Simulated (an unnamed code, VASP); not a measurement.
# AlAs in two plane-wave programs

One calculation is typed for both programs; each brings its own data sets. How far apart do they land? The cell is taken from a series of runs on this material, whose earlier steps may have relaxed, scaled, displaced or heated it; both programs get it as it stands.

Program: the unnamed code. Level of theory: plane waves, with VASP 6.6.1 beside it; PBE. Results are calculated unless marked as measured.

### Step 1. The starting structure

It takes space group F-43m (No. 216, cubic). The conventional cell has a = 5.690 Å, b = 5.690 Å, c = 5.690 Å, α = 90.00°, β = 90.00°, γ = 90.00°. Nearest to Al lie 4 As at 2.46 Å. Nearest to As lie 4 Al at 2.46 Å. Farther neighbours are not listed.

Structure file:

```
Al As
1.0
     0.00000    2.84480    2.84480
     2.84480    0.00000    2.84480
     2.84480    2.84480    0.00000
Al As
1 1
Direct
  0.00000 0.00000 0.00000
  0.75000 0.75000 0.75000
```

### Step 2. VASP: zone-centre phonons, PBE, pair 1

Second derivatives magnify differences that forces hide, and they need a tight electronic threshold.

Lines of VASP's logs that name or quote its potential files are left out.

INCAR

```
SYSTEM = AlAs
PREC = Accurate
ENCUT = 500
EDIFF = 1E-08
NELM = 120
ISMEAR = 0
SIGMA = 0.01
LREAL = .FALSE.
ALGO = Normal
GGA = PE
NBANDS = 10
LORBIT = 11
LWAVE = .FALSE.
LCHARG = .FALSE.
ISIF = 2
IBRION = 8
LEPSILON = .TRUE.
LASPH = .TRUE.
GGA_COMPAT = .FALSE.
EFERMI = MIDGAP
KPAR = 2
```

POSCAR

```
AlAs
1.0
    0.0000000000      2.8447970960      2.8447970960
    2.8447970960      0.0000000000      2.8447970960
    2.8447970960      2.8447970960      0.0000000000
Al As
1 1
Direct
    0.0000000000      0.0000000000      0.0000000000
    0.7500000000      0.7500000000      0.7500000000
```

KPOINTS

```
Automatic mesh
0
Gamma
12 12 12
0 0 0
```

PAW data sets: Al and As (PBE family, release 64).

Started as:

```bash
mpirun -np 2 vasp_std
```

Numbers of over 12 decimals in the logs are rounded to 6 here.

What it wrote:

```text
[banner, memory and clock lines left out]
running    2 mpi-ranks, on    1 nodes
 distrk:  each k-point on    1 cores,    2 groups
 distr:  one band on    1 cores,    1 groups

 POSCAR found type information on POSCAR AlAs
 POSCAR found :  2 types and       2 ions
 LDA part: xc-table for (Slater+PW92), standard interpolation
 POSCAR, INCAR and KPOINTS ok, starting setup
 FFT: planning ... GRIDC
 FFT: planning ... GRID_SOFT
 FFT: planning ... GRID
 WAVECAR not read
 entering main loop
       N       E                     dE             d eps       ncg     rms          rms(c)
DAV:   1     0.139218260095E+02    0.13922E+02   -0.29653E+03  1456   0.583E+02
DAV:   2    -0.865753130547E+01   -0.22579E+02   -0.21453E+02  1926   0.890E+01
DAV:   3    -0.959575286992E+01   -0.93822E+00   -0.93647E+00  1778   0.188E+01
DAV:   4    -0.960304367301E+01   -0.72908E-02   -0.72904E-02  1720   0.194E+00
DAV:   5    -0.960316461146E+01   -0.12094E-03   -0.12094E-03  1766   0.239E-01    0.318E+00
DAV:   6    -0.941565079768E+01    0.18751E+00   -0.35149E-01  1540   0.230E+00    0.184E+00
DAV:   7    -0.938363123730E+01    0.32020E-01   -0.16849E-01  1684   0.173E+00    0.675E-01
DAV:   8    -0.938418963349E+01   -0.55840E-03   -0.11247E-02  1546   0.533E-01    0.107E-01
DAV:   9    -0.938431905621E+01   -0.12942E-03   -0.39560E-04  1724   0.124E-01    0.629E-02
DAV:  10    -0.938445457683E+01   -0.13552E-03   -0.20093E-04  1594   0.816E-02    0.872E-03
DAV:  11    -0.938445615560E+01   -0.15788E-05   -0.23157E-05  1744   0.204E-02    0.690E-03
DAV:  12    -0.938445606750E+01    0.88106E-07   -0.15057E-06  1600   0.710E-03    0.276E-03
DAV:  13    -0.938445616055E+01   -0.93054E-07   -0.68818E-07  1632   0.373E-03    0.153E-03
DAV:  14    -0.938445615230E+01    0.82513E-08   -0.35195E-08  1664   0.995E-04
   1 F= -.93844562E+01 E0= -.93844562E+01  d E =0.000000E+00
 Linear response reoptimize wavefunctions to high precision
DAV:   1    -0.938445616057E+01   -0.82647E-08   -0.44326E-09  1694   0.318E-04
DAV:   2    -0.938445616057E+01   -0.34674E-11   -0.37427E-11   812   0.476E-05
 Linear response G [H, r] |phi>, progress :
  Direction:   1
       N       E                     dE             d eps       ncg     rms
RMM:   1    -0.451013664316E+02   -0.45101E+02    0.29385E+01  3682   0.448E+01
RMM:   2    -0.358788266318E+02    0.92225E+01   -0.42614E+00  2366   0.115E+01
RMM:   3    -0.358273220584E+02    0.51505E-01   -0.14364E-01  2409   0.161E+00
RMM:   4    -0.358209908326E+02    0.63312E-02   -0.11940E-02  2549   0.274E-01
RMM:   5    -0.358199936311E+02    0.99720E-03   -0.31271E-04  2527   0.561E-02
RMM:   6    -0.358199762846E+02    0.17347E-04   -0.64368E-05  2625   0.129E-02
RMM:   7    -0.358199699762E+02    0.63083E-05    0.11178E-05  2614   0.320E-03
RMM:   8    -0.358199715552E+02   -0.15789E-05    0.41980E-05  2780   0.933E-04
RMM:   9    -0.358199699574E+02    0.15977E-05    0.36578E-05  2515   0.376E-04
RMM:  10    -0.358199697608E+02    0.19667E-06   -0.16282E-05  1985   0.236E-04
RMM:  11    -0.358199702451E+02   -0.48435E-06   -0.15855E-05  1530   0.207E-04
RMM:  12    -0.358199702308E+02    0.14275E-07    0.50736E-06  1290   0.200E-04
RMM:  13    -0.358199702620E+02   -0.31131E-07    0.44990E-07  1032   0.200E-04
RMM:  14    -0.358199702574E+02    0.46145E-08   -0.11679E-06   917   0.199E-04
 Linear response G [H, r] |phi>, progress :
  Direction:   2
       N       E                     dE             d eps       ncg     rms
RMM:   1    -0.467874918011E+02   -0.46787E+02   -0.17089E+01  3648   0.434E+01
RMM:   2    -0.378739534482E+02    0.89135E+01   -0.36990E+00  2355   0.109E+01
RMM:   3    -0.378301700818E+02    0.43783E-01   -0.13203E-01  2424   0.151E+00
RMM:   4    -0.378238134755E+02    0.63566E-02   -0.11750E-02  2571   0.260E-01
RMM:   5    -0.378228177045E+02    0.99577E-03   -0.31191E-04  2548   0.535E-02
RMM:   6    -0.378228001653E+02    0.17539E-04   -0.70956E-05  2651   0.121E-02
RMM:   7    -0.378227929952E+02    0.71702E-05    0.30909E-06  2630   0.300E-03
RMM:   8    -0.378227926933E+02    0.30187E-06   -0.86383E-07  2776   0.898E-04
RMM:   9    -0.378227935805E+02   -0.88723E-06    0.30596E-05  2520   0.388E-04
RMM:  10    -0.378227939095E+02   -0.32894E-06    0.18267E-05  1864   0.261E-04
RMM:  11    -0.378227941178E+02   -0.20830E-06    0.13850E-05  1459   0.240E-04
RMM:  12    -0.378227937362E+02    0.38158E-06    0.86344E-06  1253   0.234E-04
RMM:  13    -0.378227936679E+02    0.68345E-07   -0.10399E-06   996   0.233E-04
RMM:  14    -0.378227936858E+02   -0.17981E-07   -0.43526E-06   902   0.233E-04
 Linear response G [H, r] |phi>, progress :
  Direction:   3
       N       E                     dE             d eps       ncg     rms
RMM:   1    -0.249350495336E+02   -0.24935E+02    0.19611E+02  3485   0.421E+01
RMM:   2    -0.230114499572E+02    0.19236E+01   -0.28437E+00  2352   0.994E+00
RMM:   3    -0.230197508887E+02   -0.83009E-02   -0.64435E-02  2369   0.144E+00
[...]
RMM:   9    -0.230201050274E+02    0.54609E-08    0.29004E-06  2390   0.349E-04
RMM:  10    -0.230201049360E+02    0.91461E-07    0.76490E-07  1985   0.204E-04
RMM:  11    -0.230201049600E+02   -0.24007E-07    0.39012E-07  1523   0.170E-04
RMM:  12    -0.230201049604E+02   -0.37631E-09   -0.42153E-07  1182   0.166E-04
[...]
RMM:   5    -0.118614393374E+01   -0.23979E-01   -0.14011E-03  9208   0.236E-01    0.257E-02
RMM:   6    -0.118683442676E+01   -0.69049E-03   -0.49465E-05  9591   0.359E-02    0.158E-02
RMM:   7    -0.118805024524E+01   -0.12158E-02   -0.24656E-05  9172   0.291E-02    0.188E-03
RMM:   8    -0.118807667628E+01   -0.26431E-04   -0.11505E-06  9930   0.370E-03    0.560E-04
RMM:   9    -0.118807472262E+01    0.19537E-05   -0.75766E-08  9523   0.173E-03    0.134E-04
RMM:  10    -0.118807765307E+01   -0.29305E-05    0.13724E-08  9952   0.373E-04    0.621E-05
RMM:  11    -0.118807556423E+01    0.20888E-05    0.10039E-07  8832   0.106E-04    0.114E-05
RMM:  12    -0.118807591726E+01   -0.35303E-06    0.20555E-09  5294   0.362E-05    0.608E-06
 change of polarisation eV/A/(eV/A) component  1 :     2.146     0.583     0.342
 dielectric tensor                  component  1 :     9.433     2.291     1.342
 Linear response to external field, progress :
  Direction:   2
       N       E                     dE             d eps       ncg     rms          rms(c)
RMM:   1    -0.111702529872E+01   -0.11170E+01   -0.46940E+00 12815   0.321E+00
RMM:   2    -0.114360199773E+01   -0.26577E-01   -0.11760E-02  9129   0.566E-01    0.146E+00
RMM:   3    -0.110573234972E+01    0.37870E-01   -0.33722E-02  9140   0.844E-01    0.831E-01
RMM:   4    -0.116216695291E+01   -0.56435E-01   -0.37350E-02  9152   0.948E-01    0.169E-01
RMM:   5    -0.118614316427E+01   -0.23976E-01   -0.14015E-03  9215   0.236E-01    0.257E-02
RMM:   6    -0.118683461815E+01   -0.69145E-03   -0.49599E-05  9597   0.360E-02    0.158E-02
RMM:   7    -0.118805015341E+01   -0.12155E-02   -0.24651E-05  9172   0.291E-02    0.188E-03
RMM:   8    -0.118807663731E+01   -0.26484E-04   -0.11548E-06  9927   0.370E-03    0.560E-04
RMM:   9    -0.118807463678E+01    0.20005E-05   -0.88666E-08  9536   0.173E-03    0.134E-04
RMM:  10    -0.118807758486E+01   -0.29481E-05   -0.86049E-09  9936   0.374E-04    0.620E-05
RMM:  11    -0.118807559497E+01    0.19899E-05    0.14128E-07  8837   0.103E-04    0.135E-05
RMM:  12    -0.118807592792E+01   -0.33295E-06    0.82015E-08  5301   0.367E-05    0.597E-06
 change of polarisation eV/A/(eV/A) component  2 :     0.483     2.146     0.359
 dielectric tensor                  component  2 :     1.900     9.433     1.409
 Linear response to external field, progress :
  Direction:   3
       N       E                     dE             d eps       ncg     rms          rms(c)
RMM:   1    -0.111743503784E+01   -0.11174E+01   -0.46981E+00 12813   0.321E+00
RMM:   2    -0.114360227614E+01   -0.26167E-01   -0.11741E-02  9129   0.566E-01    0.146E+00
RMM:   3    -0.110573240003E+01    0.37870E-01   -0.33706E-02  9141   0.844E-01    0.831E-01
RMM:   4    -0.116216707970E+01   -0.56435E-01   -0.37335E-02  9152   0.948E-01    0.169E-01
RMM:   5    -0.118614270302E+01   -0.23976E-01   -0.14009E-03  9209   0.236E-01    0.257E-02
RMM:   6    -0.118683466443E+01   -0.69196E-03   -0.49506E-05  9591   0.360E-02    0.158E-02
RMM:   7    -0.118805012899E+01   -0.12155E-02   -0.24624E-05  9177   0.291E-02    0.188E-03
RMM:   8    -0.118807660115E+01   -0.26472E-04   -0.11550E-06  9936   0.370E-03    0.560E-04
RMM:   9    -0.118807463360E+01    0.19675E-05   -0.13571E-07  9537   0.173E-03    0.134E-04
RMM:  10    -0.118807758323E+01   -0.29496E-05   -0.16388E-07  9927   0.374E-04    0.619E-05
RMM:  11    -0.118807558829E+01    0.19949E-05   -0.11475E-07  8828   0.103E-04    0.134E-05
RMM:  12    -0.118807592447E+01   -0.33617E-06   -0.44405E-08  5333   0.368E-05    0.598E-06
 change of polarisation eV/A/(eV/A) component  3 :     0.407     0.518     2.146
 dielectric tensor                  component  3 :     1.598     2.035     9.433
 Linear response DOF=           2
 Linear response progress:
  Degree of freedom:   1/  2
       N       E                     dE             d eps       ncg     rms          rms(c)
RMM:   1    -0.706841920508E-02   -0.70684E-02    0.12597E-03 13478   0.543E-01
RMM:   2    -0.596314669505E-02    0.11053E-02   -0.58430E-04  8680   0.138E-01    0.463E-02
RMM:   3    -0.589073389566E-02    0.72413E-04   -0.25102E-05  9190   0.312E-02    0.292E-02
RMM:   4    -0.583927682693E-02    0.51457E-04   -0.43896E-05  8770   0.308E-02    0.224E-03
RMM:   5    -0.582618608322E-02    0.13091E-04   -0.26359E-06  9437   0.401E-03    0.983E-04
RMM:   6    -0.582039063607E-02    0.57954E-05   -0.55137E-07  9275   0.169E-03    0.352E-04
RMM:   7    -0.581980133490E-02    0.58930E-06   -0.17936E-07  9431   0.517E-04    0.103E-04
RMM:   8    -0.581966710653E-02    0.13423E-06   -0.12240E-08  9542   0.152E-04    0.304E-05
RMM:   9    -0.581965113819E-02    0.15968E-07    0.29944E-08  9663   0.490E-05    0.627E-06
RMM:  10    -0.581963407864E-02    0.17060E-07    0.19598E-08  9833   0.163E-05    0.211E-06
RMM:  11    -0.581964166663E-02   -0.75880E-08    0.18707E-09 10183   0.746E-06    0.879E-07
 first order change of Fermi-energy   0.92105E+00
 force on displaced ion       1 direction 1 :  -9.192  -0.000  -0.000
 Born effective charge ion    1 direction 1 :   2.128   0.000   0.000
 Linear response progress:
  Degree of freedom:   2/  2
       N       E                     dE             d eps       ncg     rms          rms(c)
RMM:   1    -0.447106300670E-01   -0.44711E-01    0.87045E-02 12759   0.116E+00
RMM:   2    -0.448508050151E-01   -0.14017E-03   -0.96541E-04  8927   0.194E-01    0.848E-02
RMM:   3    -0.450513163889E-01   -0.20051E-03   -0.86184E-05  9233   0.410E-02    0.493E-02
RMM:   4    -0.455152887072E-01   -0.46397E-03   -0.72203E-05  9047   0.387E-02    0.626E-03
RMM:   5    -0.455111431204E-01    0.41456E-05   -0.50425E-06  9458   0.778E-03    0.223E-03
RMM:   6    -0.455039547055E-01    0.71884E-05   -0.51557E-08  9771   0.108E-03    0.133E-03
RMM:   7    -0.455001074147E-01    0.38473E-05   -0.67150E-08  9357   0.887E-04    0.972E-05
RMM:   8    -0.455001452438E-01   -0.37829E-07   -0.30550E-08  9822   0.178E-04    0.582E-05
RMM:   9    -0.455003291605E-01   -0.18392E-06   -0.81763E-09  9633   0.761E-05    0.954E-06
RMM:  10    -0.455003499467E-01   -0.20786E-07    0.12073E-09 10309   0.174E-05    0.540E-06
RMM:  11    -0.455003582199E-01   -0.82732E-08    0.60300E-09  9836   0.110E-05    0.902E-07
 first order change of Fermi-energy  -0.92081E+00
 force on displaced ion       2 direction 1 :  -9.189   0.000   0.000
 Born effective charge ion    2 direction 1 :  -2.134   0.000   0.000
 Born effective charges drift removed
 Linear response finished
```

Hardware: 2 MPI ranks of AMD EPYC 9R45 (Zen 5), shared host.

OUTCAR, selected parts (step 2):

```text
ion  position               nearest neighbor table
   1  0.000  0.000  0.000-   2 2.46   2 2.46   2 2.46   2 2.46
   2  0.750  0.750  0.750-   1 2.46   1 2.46   1 2.46   1 2.46

  LATTYP: Found a face centered cubic cell.
 ALAT       =     5.6895941920

 Subroutine GETGRP returns: Found 24 space group operations
 (whereof 24 operations were pure point group operations)

The static configuration has the point symmetry T_d .

 Found     72 irreducible k-points:

   k-points           NKPTS =     72   k-points in BZ     NKDIM =     72   number of bands    NBANDS=     10

   dimension x,y,z NGX =    30 NGY =   30 NGZ =   30
   dimension x,y,z NGXF=    60 NGYF=   60 NGZF=   60

   ENCUT  =  500.0 eV  36.75 Ry    6.06 a.u.   7.34  7.34  7.34*2*pi/ulx,y,z

   NELECT =       8.0000    total number of electrons

 k-points in reciprocal lattice and weights: Automatic mesh
   0.00000000  0.00000000  0.00000000       0.001
   0.08333333  0.00000000  0.00000000       0.005
   0.16666667  0.00000000  0.00000000       0.005
   0.25000000  0.00000000  0.00000000       0.005
   0.33333333  0.00000000  0.00000000       0.005
   0.41666667  0.00000000  0.00000000       0.005
   0.50000000  0.00000000  0.00000000       0.002
   0.08333333  0.08333333  0.00000000       0.003
   0.16666667  0.08333333  0.00000000       0.014
[...]
-0.33333333  0.50000000  0.16666667       0.007
  -0.25000000  0.50000000  0.25000000       0.003

 average (electrostatic) potential at core
       1 -76.3316       2 -49.7060

  Total        0.4612783      0.4612783      0.4612783     -0.0000000      0.0000000     -0.0000000
  in kB       16.0505427     16.0505427     16.0505427     -0.0000000      0.0000000     -0.0000000
  external PRESSURE =      16.0505427 kB  Pullay stress =       0.0000000 kB

  energy-cutoff  :      500.00
  volume of cell :       46.05
      direct lattice vectors                 reciprocal lattice vectors
     0.000000000  2.844797096  2.844797096    -0.175759460  0.175759460  0.175759460
     2.844797096  0.000000000  2.844797096     0.175759460 -0.175759460  0.175759460
     2.844797096  2.844797096  0.000000000     0.175759460  0.175759460 -0.175759460

 POSITION                                       TOTAL-FORCE (eV/Angst)
 -----------------------------------------------------------------------------------
      0.00000      0.00000      0.00000         0.000000     -0.000000      0.000000
      4.26720      4.26720      4.26720        -0.000000      0.000000      0.000000
 -----------------------------------------------------------------------------------
    total drift:                                0.000000      0.000000      0.000000

 MACROSCOPIC STATIC DIELECTRIC TENSOR (including local field effects in DFT)
 ------------------------------------------------------
           9.432592    -0.000000    -0.000000
           0.000000     9.432592     0.000000
           0.000000    -0.000000     9.432592
 ------------------------------------------------------

 PIEZOELECTRIC TENSOR (including local field effects)  for field in x, y, z        (C/m^2)
          XX          YY          ZZ          XY          YZ          ZX
  --------------------------------------------------------------------------------
  x     0.00000     0.00000     0.00000     0.00000     0.66515     0.00000
  y     0.00000    -0.00000     0.00000     0.00000     0.00000     0.66515
  z     0.00000     0.00000    -0.00000     0.66515     0.00000     0.00000

 BORN EFFECTIVE CHARGES (including local field effects) (in |e|, cummulative output)
 ---------------------------------------------------------------------------------
 ion    1
    1     2.13270     0.00000    -0.00000
    2     0.00000     2.13270     0.00000
    3    -0.00000     0.00000     2.13270
 ion    2
    1    -2.13270    -0.00000     0.00000
    2    -0.00000    -2.13270    -0.00000
    3     0.00000     0.00000    -2.13270

 Eigenvectors and eigenvalues of the dynamical matrix
 ----------------------------------------------------

   1 f  =   10.641453 THz    66.862218 2PiTHz  354.960650 cm-1    44.009492 meV
             X         Y         Z           dx          dy          dz
      0.000000  0.000000  0.000000     0.000000   -0.857500    0.000000
      4.267196  4.267196  4.267196     0.000000    0.514483    0.000000

   2 f  =   10.641453 THz    66.862218 2PiTHz  354.960650 cm-1    44.009492 meV
             X         Y         Z           dx          dy          dz
      0.000000  0.000000  0.000000    -0.857500   -0.000000    0.000000
      4.267196  4.267196  4.267196     0.514483    0.000000    0.000000

   3 f  =   10.641453 THz    66.862218 2PiTHz  354.960650 cm-1    44.009492 meV
             X         Y         Z           dx          dy          dz
      0.000000  0.000000  0.000000     0.000000    0.000000    0.857500
      4.267196  4.267196  4.267196     0.000000    0.000000   -0.514483

   4 f/i=    0.000944 THz     0.005930 2PiTHz    0.031479 cm-1     0.003903 meV
             X         Y         Z           dx          dy          dz
      0.000000  0.000000  0.000000    -0.308688   -0.411588    0.000000
      4.267196  4.267196  4.267196    -0.514497   -0.686003    0.000000

   5 f/i=    0.000944 THz     0.005930 2PiTHz    0.031479 cm-1     0.003903 meV
             X         Y         Z           dx          dy          dz
      0.000000  0.000000  0.000000     0.411588   -0.308688    0.000000
      4.267196  4.267196  4.267196     0.686003   -0.514497    0.000000

   6 f/i=    0.000944 THz     0.005930 2PiTHz    0.031479 cm-1     0.003903 meV
             X         Y         Z           dx          dy          dz
      0.000000  0.000000  0.000000     0.000000    0.000000   -0.514483
      4.267196  4.267196  4.267196     0.000000    0.000000   -0.857500

 MACROSCOPIC STATIC DIELECTRIC TENSOR IONIC CONTRIBUTION
 ------------------------------------------------------
           1.944921     0.000000     0.000000
           0.000000     1.944921    -0.000000
           0.000000    -0.000000     1.944921
 ------------------------------------------------------

 ELASTIC MODULI CONTR FROM IONIC RELAXATION (kBar)
 Direction    XX          YY          ZZ          XY          YZ          ZX
 --------------------------------------------------------------------------------
 XX          -0.0000     -0.0000      0.0000      0.0000     -0.0000      0.0000
 YY          -0.0000     -0.0000     -0.0000      0.0000      0.0000      0.0000
 ZZ           0.0000     -0.0000     -0.0000     -0.0000      0.0000      0.0000
 XY           0.0000      0.0000     -0.0000   -224.3350     -0.0000      0.0000
 YZ          -0.0000      0.0000      0.0000     -0.0000   -224.3350     -0.0000
 ZX           0.0000      0.0000      0.0000      0.0000     -0.0000   -224.3350
 --------------------------------------------------------------------------------

 PIEZOELECTRIC TENSOR IONIC CONTR  for field in x, y, z        (C/m^2)
          XX          YY          ZZ          XY          YZ          ZX
  --------------------------------------------------------------------------------
  x    -0.00000     0.00000     0.00000    -0.00000    -0.62154    -0.00000
  y     0.00000     0.00000     0.00000     0.00000    -0.00000    -0.62154
  z     0.00000     0.00000    -0.00000    -0.62154    -0.00000     0.00000
```

(Continued in part 2 of 2.)

[Lines on the potential files, build, host, timing and source positions are cut from VASP's logs without a mark.]

[Logs are printed without paths, hosts, clocks, repeated set-up lines and the standing remarks that a program may print on its own settings, such as how far it seeks lower states.]

[Hosts, paths, dates, database ids (printed as entryN), source tags and the programs' standing remarks are cut or masked in the printed files.]

[VASP runs that did not converge can be left out without a line of their own.]
